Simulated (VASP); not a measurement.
**Si: single point with BLYP+D3(BJ)**

The system is Si.

```
CELL_PARAMETERS angstrom
3.83132 0.00000 0.00000
-1.91566 3.31802 0.00000
0.00000 0.00000 6.33262
ATOMIC_POSITIONS crystal
Si 0.66667 0.33333 0.93699
Si 0.33333 0.66667 0.43699
Si 0.66667 0.33333 0.56301
Si 0.33333 0.66667 0.06301
```

This isn't the form of Si at room conditions, which is diamond.

| Item | Value |
| --- | --- |
| Program | VASP 6.6.1 |
| Task | single point |
| Functional | BLYP |
| Dispersion | D3(BJ) |
| Potentials or basis | VASP PAW PBE potentials, release 64 (Si) |
| Cutoff | 520 eV |
| k mesh | 8 × 8 × 4 |
| Occupations | fermi-dirac, width 0.15 eV |
| Spin | collinear spin |
| Starting moments | [0.12, 0.53, -0.41, -0.4] μB |

```
Pressure                                              : -1.0 GPa
Largest force                                         : 0.010 eV/Å
Band gap on the k mesh                                : 0.66 eV (least direct gap 1.17 eV)
Net moment                                            : 0.00 μB per cell
Valence electrons inside the program's atomic spheres : Si 1.70
Dispersion energy per atom                            : -0.693 eV
```

Forces on the atoms (eV/Å):
```
Si   0.000  0.000 -0.010
Si   0.000  0.000 -0.010
Si   0.000  0.000  0.010
Si   0.000  0.000  0.010
```

Stress tensor (GPa, compression positive):
```
-1.11  0.00  0.00
 0.00 -1.11  0.00
 0.00  0.00 -0.90
```

Levels at points of the mesh, in eV from the valence-band top:
Spin up:
| k point | band 4 | band 5 | band 6 | band 7 | band 8 | band 9 | band 10 | band 11 | band 12 | band 13 |
| --- | --- | --- | --- | --- | --- | --- | --- | --- | --- | --- |
| (0.00, 0.00, 0.00) | -1.47 | -1.47 | -0.34 | 0.00 | 0.00 | 1.17 | 2.17 | 2.17 | 2.46 | 3.48 |
| (0.50, 0.00, 0.00) | -5.91 | -4.51 | -2.96 | -2.84 | -1.40 | 0.66 | 2.50 | 3.18 | 3.31 | 4.52 |
| (0.00, 0.00, 0.50) | -4.16 | -0.89 | -0.89 | -0.89 | -0.89 | 1.94 | 1.94 | 3.15 | 3.15 | 3.15 |
| (0.50, 0.00, 0.50) | -7.16 | -2.38 | -2.38 | -2.34 | -2.34 | 1.10 | 1.10 | 1.92 | 1.92 | 5.78 |
Spin down:
| k point | band 6 | band 7 | band 8 | band 9 | band 10 | band 11 |
| --- | --- | --- | --- | --- | --- | --- |
| (0.00, 0.00, 0.00) | -0.34 | 0.00 | 0.00 | 1.17 | 2.17 | 2.17 |
| (0.50, 0.00, 0.00) | -2.96 | -2.84 | -1.40 | 0.66 | 2.50 | 3.18 |
| (0.00, 0.00, 0.50) | -0.89 | -0.89 | -0.89 | 1.94 | 1.94 | 3.15 |
| (0.50, 0.00, 0.50) | -2.38 | -2.34 | -2.34 | 1.10 | 1.10 | 1.92 |

Wall time 2.7 min on 1 thread of Intel Xeon 8259CL, on a shared host, peak memory 0.26 GiB.

Caveat: three body term missing; the PAW data sets were made with another functional, which shifts forces and pressure a little. A k mesh can miss the band edges.
